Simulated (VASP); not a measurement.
# BeNi (Pm-3m) in VASP: notebook

BeNi is run at these levels: PBEsol; tasks: single point.

All numbers are computed with VASP 6.6.1; they aren't measurements. Logs are shortened: lines on timing, memory, paths and dates and some standing lists are left out, and cuts for length are marked.

**1. The cell of the first run**

The structure is cubic, space group Pm-3m (No. 221). The conventional cell has a = 2.587 Å, b = 2.587 Å, c = 2.587 Å, α = 90.00°, β = 90.00°, γ = 90.00°. Within 3.0 Å of Be (site symmetry m-3m) lie 8 Ni at 2.24 Å and 6 Be at 2.59 Å. Ni (site symmetry m-3m) has 8 Be at 2.24 Å and 6 Ni at 2.59 Å within 3.0 Å.

**2. Single point, PBEsol, collinear spin, ferromagnetic start**

The input, INCAR:

```
SYSTEM = BeNi
PREC     = Accurate       ! precision mode
ENCUT    = 600            ! plane-wave cutoff, eV
EDIFF    = 1E-6           ! SCF threshold, eV
ISMEAR   = -1             ! smearing method
SIGMA    = 0.05           ! smearing width, eV
LREAL    = .FALSE.        ! projectors in reciprocal space
LASPH    = .TRUE.         ! aspherical terms in the spheres
NELM     = 200            ! most SCF steps
ALGO     = Normal         ! electronic algorithm
ISIF     = 2              ! what is computed and relaxed
LWAVE    = .FALSE.        ! write WAVECAR
LCHARG   = .TRUE.         ! write CHGCAR
ISPIN    = 2              ! spin polarisation
MAGMOM   = 0.17 1.22      ! initial moments
LORBIT   = 11             ! projections on sites
NUPDOWN  = 1.5            ! fixed moment
LMAXMIX  = 4              ! l up to which the mixer works
GGA      = PS             ! functional
LELF     = .TRUE.         ! ELF
LVHAR    = .TRUE.       
NBANDS   = 17             ! bands
GGA_COMPAT= .FALSE.
```

The input, KPOINTS:

```
regular mesh
0
G
  13 13 13
  0 0 0
```

The input, POSCAR:

```
BeNi
1.0
    2.5870000000      0.0000000000      0.0000000000
    0.0000000000      2.5870000000      0.0000000000
    0.0000000000      0.0000000000      2.5870000000
Be Ni
1 1
Direct
    0.0000000000      0.0000000000      0.0000000000
    0.5000000000      0.5000000000      0.5000000000
```

Potentials or basis: VASP PAW PBE potentials, release 64 (Be, Ni).

Command:

```sh
$ cat potpaw_PBE.64/Be/POTCAR potpaw_PBE.64/Ni/POTCAR > POTCAR
$ mpirun -np 1 vasp_std > vasp.out
```

OUTCAR:

```text
SYSTEM = BeNi
   PREC = Accurate
   ENCUT = 600
   EDIFF = 1E-6
   ISMEAR = -1
   LREAL = .FALSE.
   LASPH = .TRUE.
   NELM = 200
   ISIF = 2
   ISPIN = 2
   LORBIT = 11
   NUPDOWN = 1.5
   GGA = PS

 ion  position               nearest neighbor table
   1  0.000  0.000  0.000-   2 2.24   2 2.24   2 2.24   2 2.24   2 2.24   2 2.24   2 2.24   2 2.24

   2  0.500  0.500  0.500-   1 2.24   1 2.24   1 2.24   1 2.24   1 2.24   1 2.24   1 2.24   1 2.24

  LATTYP: Found a simple cubic cell.
 ALAT       =     2.5870000000

  Lattice vectors:

 A1 = (   2.5870000000,   0.0000000000,   0.0000000000)
 A2 = (   0.0000000000,   2.5870000000,   0.0000000000)
 A3 = (   0.0000000000,   0.0000000000,   2.5870000000)

Analysis of symmetry for initial positions (statically):
=====================================================================
 Subroutine PRICEL returns:
 Original cell was already a primitive cell.

 Routine SETGRP: Setting up the symmetry group for a
 simple cubic supercell.

 Subroutine GETGRP returns: Found 48 space group operations
 (whereof 48 operations were pure point group operations)
 out of a pool of 48 trial point group operations.

The static configuration has the point symmetry O_h .

Analysis of symmetry for dynamics (positions and initial velocities):
=====================================================================
 Subroutine PRICEL returns:
 Original cell was already a primitive cell.

 Routine SETGRP: Setting up the symmetry group for a
 simple cubic supercell.

 Subroutine GETGRP returns: Found 48 space group operations
 (whereof 48 operations were pure point group operations)
 out of a pool of 48 trial point group operations.

The dynamic configuration has the point symmetry O_h .

Analysis of structural, dynamic, and magnetic symmetry:
=====================================================================
 Subroutine PRICEL returns:
 Original cell was already a primitive cell.

 Routine SETGRP: Setting up the symmetry group for a
 simple cubic supercell.

 Subroutine GETGRP returns: Found 48 space group operations
 (whereof 48 operations were pure point group operations)
 out of a pool of 48 trial point group operations.

The overall configuration has the point symmetry O_h .

 Subroutine INISYM returns: Found 48 space group operations
 (whereof 48 operations are pure point group operations),
 and found     1 'primitive' translations

----------------------------------------------------------------------------------------

                                     Primitive cell

  volume of cell :      17.3137

  direct lattice vectors                    reciprocal lattice vectors
     2.587000000  0.000000000  0.000000000     0.386548125  0.000000000  0.000000000
     0.000000000  2.587000000  0.000000000     0.000000000  0.386548125  0.000000000
     0.000000000  0.000000000  2.587000000     0.000000000  0.000000000  0.386548125

  length of vectors
     2.587000000  2.587000000  2.587000000     0.386548125  0.386548125  0.386548125

  position of ions in fractional coordinates (direct lattice)
     0.000000000  0.000000000  0.000000000
     0.500000000  0.500000000  0.500000000

  ion indices of the primitive-cell ions
   primitive index   ion index
                 1           1
                 2           2

----------------------------------------------------------------------------------------

 KPOINTS: regular mesh

Automatic generation of k-mesh.
 Grid dimensions read from file:
 generate k-points for:   13   13   13

 Generating k-lattice:

  Cartesian coordinates                     Fractional coordinates (reciprocal lattice)
     0.029734471  0.000000000  0.000000000     0.076923077  0.000000000  0.000000000
     0.000000000  0.029734471  0.000000000     0.000000000  0.076923077  0.000000000
     0.000000000  0.000000000  0.029734471     0.000000000  0.000000000  0.076923077

  Length of vectors
     0.029734471  0.029734471  0.029734471

  Shift w.r.t. Gamma in fractional coordinates (k-lattice)
     0.000000000  0.000000000  0.000000000

 Subroutine IBZKPT returns following result:
 ===========================================

 Found     84 irreducible k-points:

 Following reciprocal coordinates:
            Coordinates               Weight
  0.000000  0.000000  0.000000      1.000000
  0.076923  0.000000  0.000000      6.000000
  0.153846  0.000000  0.000000      6.000000
  0.230769  0.000000  0.000000      6.000000
  0.307692  0.000000  0.000000      6.000000
  0.384615  0.000000  0.000000      6.000000
[... 16 lines left out ...]
  0.307692  0.307692  0.000000     12.000000
  0.384615  0.307692  0.000000     24.000000
 [... further k-points ...]
   k-points           NKPTS =     84   k-points in BZ     NKDIM =     84   number of bands    NBANDS=     17
   number of dos      NEDOS =    301   number of ions     NIONS =      2
   total plane-waves  NPLWV =  13824
   dimension x,y,z NGX =    24 NGY =   24 NGZ =   24
   dimension x,y,z NGXF=    48 NGYF=   48 NGZF=   48
   ions per type =               1   1
   NGX,Y,Z   is equivalent  to a cutoff of  15.42, 15.42, 15.42 a.u.
   NGXF,Y,Z  is equivalent  to a cutoff of  30.85, 30.85, 30.85 a.u.
 SYSTEM =  BeNi
   PREC   = accura    normal or accurate (medium, high low for compatibility)
   ISTART =      0    job   : 0-new  1-cont  2-samecut
   ICHARG =      2    charge: 1-file 2-atom 10-const
   ISPIN  =      2    spin polarized calculation?
   LNONCOLLINEAR =      F non collinear calculations
   LSORBIT =      F    spin-orbit coupling
   LASPH  =      T    aspherical Exc in radial PAW
   ENCUT  =  600.0 eV  44.10 Ry    6.64 a.u.   5.17  5.17  5.17*2*pi/ulx,y,z
   NELM   =    200;   NELMIN=  2; NELMDL= -5     # of ELM steps
   EDIFF  = 0.1E-05   stopping-criterion for ELM
   LREAL  =      F    real-space projection
   EDIFFG = 0.1E-04   stopping-criterion for IOM
   NSW    =      0    number of steps for IOM
   IBRION =     -1    ionic relax: 0-MD 1-quasi-New 2-CG
   NFREE  =      0    steps in history (QN), initial steepest desc. (CG)
   ISIF   =      2    stress and relaxation
   ISYM   =      2    0-nonsym 1-usesym 2-fastsym
   POTIM  = 0.5000    time-step for ionic-motion
   TEBEG  =    0.0;   TEEND  =   0.0 temperature during run
   PSTRESS=    0.0 pullay stress
   NELECT =      12.0000    total number of electrons
   NUPDOWN=       1.5000    fix difference up-down
   EMIN   =  10.00;   EMAX   =-10.00  energy-range for DOS
   EFERMI =   0.00;   METHOD = LEGACY
   ISMEAR =    -1;   SIGMA  =   0.05  broadening in eV -4-tet -1-fermi 0-gaus
   EFERMI_NEDOS =   21; number of points for ismear=-14 and -15
   IALGO  =     38    algorithm
   IMIX   =      4    mixing-type and parameters
     AMIX     =   0.40;   BMIX     =  1.00
     AMIX_MAG =   1.60;   BMIX_MAG =  1.00
  volume/ion in A,a.u.               =       8.66        58.42
  Fermi-wavevector in a.u.,A,eV,Ry     =   1.448790  2.737816 28.558532  2.098993
  Thomas-Fermi vector in A             =   2.566591
   LORBIT       =     11    0 simple, 1 ext, 2 COOP (PROOUT), +10 PAW based schemes
   GGA     = PS    functional components
   LHFCALC =     F    Hartree Fock is set to
   AEXX    =    0.0000 exact exchange contribution
   IVDW    =     0    specifies the selected vdW correction
   LEPSILON=     F    determine dielectric tensor
   LRPA    =     F    only Hartree local field effects (RPA)
 spin polarized calculation
  energy-cutoff  :      600.00
  volume of cell :       17.31
 maximum number of plane-waves:       591
 NGX is ok and might be reduce to    24
   NGX = 11   NGY = 11   NGZ = 11

 number of electron      12.0000004 magnetization       1.5000059

 Free energy of the ion-electron system (eV)
  ---------------------------------------------------
  ext. energy  EPLUGINS =         0.00000000
  ---------------------------------------------------
  free energy    TOTEN  =        -9.90765770 eV

  energy without entropy =       -9.89316250  energy(sigma->0) =       -9.90041010

 E-fermi :   7.7255     XC(G=0): -12.6543

 val. band max:       11.0263957113   @ k =   0.3077   0.2308   0.1538
 cond. band min:       7.7274224289   @ k =   0.0769   0.0769   0.0769
 fundamental gap:     -3.2989732825
 Fermi energy:        11.1237967680

 spin component 1

 k-point     1 :       0.0000    0.0000    0.0000
  band No.  band energies     occupation
      1      -1.5580      1.00000
      2       4.5396      1.00000
      3       4.5396      1.00000
      4       6.8252      1.00000
      5       6.8252      1.00000
      6       6.8252      1.00000
[... 9 lines left out ...]
     16      40.0333      0.00000
     17      40.0333      0.00000
[... 441 lines left out ...]
 k-point    24 :       0.3846    0.3077    0.0000
  band No.  band energies     occupation
      1       2.7175      1.00000
      2       4.3711      1.00000
      3       5.5069      1.00000
      4       5.9990      1.00000
      5       6.1813      1.00000
      6       6.4065      1.00000
[... 9 lines left out ...]
     16      38.5876      0.00000
     17      40.4450      0.00000

 [... further k-points ...]

 spin component 2

 k-point     1 :       0.0000    0.0000    0.0000
  band No.  band energies     occupation
      1      -1.0230      1.00000
      2       5.6900      1.00000
      3       5.6900      1.00000
      4       7.8367      0.09764
      5       7.8367      0.09764
      6       7.8367      0.09763
[... 9 lines left out ...]
     16      40.5258      0.00000
     17      40.5258      0.00000
[... 441 lines left out ...]
 k-point    24 :       0.3846    0.3077    0.0000
  band No.  band energies     occupation
      1       3.3254      1.00000
      2       5.2529      1.00000
      3       6.5545      1.00000
      4       6.9647      1.00000
      5       7.1551      0.99999
      6       7.3956      0.99864
[... 9 lines left out ...]
     16      39.1160      0.00000
     17      41.0772      0.00000

 [... further k-points ...]

------------------------ aborting loop because EDIFF is reached ----------------------------------------

  FORCE on cell =-STRESS in cart. coord.  units (eV):
  Direction    XX          YY          ZZ          XY          YZ          ZX
  --------------------------------------------------------------------------------------
  -------------------------------------------------------------------------------------
  Total        1.3928881      1.3928881      1.3928881      0.0000000      0.0000000     -0.0000000
  in kB      128.8954333    128.8954333    128.8954333      0.0000000      0.0000000     -0.0000000
  external PRESSURE =     128.8954333 kB  Pullay stress =       0.0000000 kB

 VOLUME and BASIS-vectors are now :
 -----------------------------------------------------------------------------
  energy-cutoff  :      600.00
  volume of cell :       17.31
      direct lattice vectors                 reciprocal lattice vectors
     2.587000000  0.000000000  0.000000000     0.386548125  0.000000000  0.000000000
     0.000000000  2.587000000  0.000000000     0.000000000  0.386548125  0.000000000
     0.000000000  0.000000000  2.587000000     0.000000000  0.000000000  0.386548125

 POSITION                                       TOTAL-FORCE (eV/Angst)
 -----------------------------------------------------------------------------------
      0.00000      0.00000      0.00000         0.000000      0.000000      0.000000
      1.29350      1.29350      1.29350         0.000000      0.000000      0.000000
 -----------------------------------------------------------------------------------
    total drift:                                0.000000     -0.000000     -0.000000

  FREE ENERGIE OF THE ION-ELECTRON SYSTEM (eV)
  ---------------------------------------------------
  free  energy   TOTEN  =        -9.9076577017 eV

  energy  without entropy=       -9.8931625027  energy(sigma->0) =       -9.90041010

 total charge

# of ion       s       p       d       tot
------------------------------------------
    1        0.440   0.756   0.000   1.196
    2        0.542   0.677   8.292   9.512
--------------------------------------------------
tot          0.982   1.434   8.292  10.708

 magnetization (x)

# of ion       s       p       d       tot
------------------------------------------
    1        0.016   0.150   0.000   0.166
    2        0.042   0.158   0.999   1.200
--------------------------------------------------
tot          0.058   0.308   0.999   1.365
```

It took 44 s on 1 thread of Intel Xeon 8259CL, shared host; peak memory 0.18 GiB.

What came out:

```yaml
Free_energy: -9.9077 eV
Pressure: 12.9 GPa
Net_moment: 1.50 μB per cell
Site_moments: Be +0.17; Ni +1.20 μB
Valence_electrons_inside_the_program's_atomic_spheres: Be 1.20; Ni 9.51
```

Caveat: the cell stands under pressure; the PAW data sets were made with another functional, which shifts forces and pressure a little; the total moment is fixed, so each spin has its own Fermi level and the state may be an excited one.

**3. Single point, PBEsol, collinear spin, ferromagnetic start**

The input, INCAR:

```
  PREC = Accurate
  ENCUT = 600
  EDIFF = 1E-6
  ISMEAR = -1
  SIGMA = 0.05
  LREAL = F
  LASPH = T
  NELM = 200
  ALGO = Normal
  ISIF = 2
  LWAVE = F
  LCHARG = T
  ISPIN = 2
  MAGMOM = 0.23 1.4
  LORBIT = 11
  NUPDOWN = 1.8
  LMAXMIX = 4
  GGA = PS
  LELF = T
  LVHAR = T
  NBANDS = 17
  GGA_COMPAT = F
```

The input, KPOINTS:

```
regular mesh
0
Gamma
  13 13 13
```

POSCAR is that of step 2.

Potentials or basis: VASP PAW PBE potentials, release 64 (Be, Ni).

Command:

```sh
$ cat potpaw_PBE.64/Be/POTCAR potpaw_PBE.64/Ni/POTCAR > POTCAR
$ mpirun -np 1 vasp_std > vasp.out
```

Wall time 46 s (1 thread of Intel Xeon 8259CL, shared host); peak memory 0.18 GiB.

It converged, with:

```yaml
Free_energy: -9.2990 eV
Pressure: 17.9 GPa
Net_moment: 1.80 μB per cell
Site_moments: Be +0.23; Ni +1.40 μB
Valence_electrons_inside_the_program's_atomic_spheres: Be 1.21; Ni 9.49
```

Caveat: the cell stands under pressure; the PAW data sets were made with another functional, which shifts forces and pressure a little; the total moment is fixed, so each spin has its own Fermi level and the state may be an excited one.
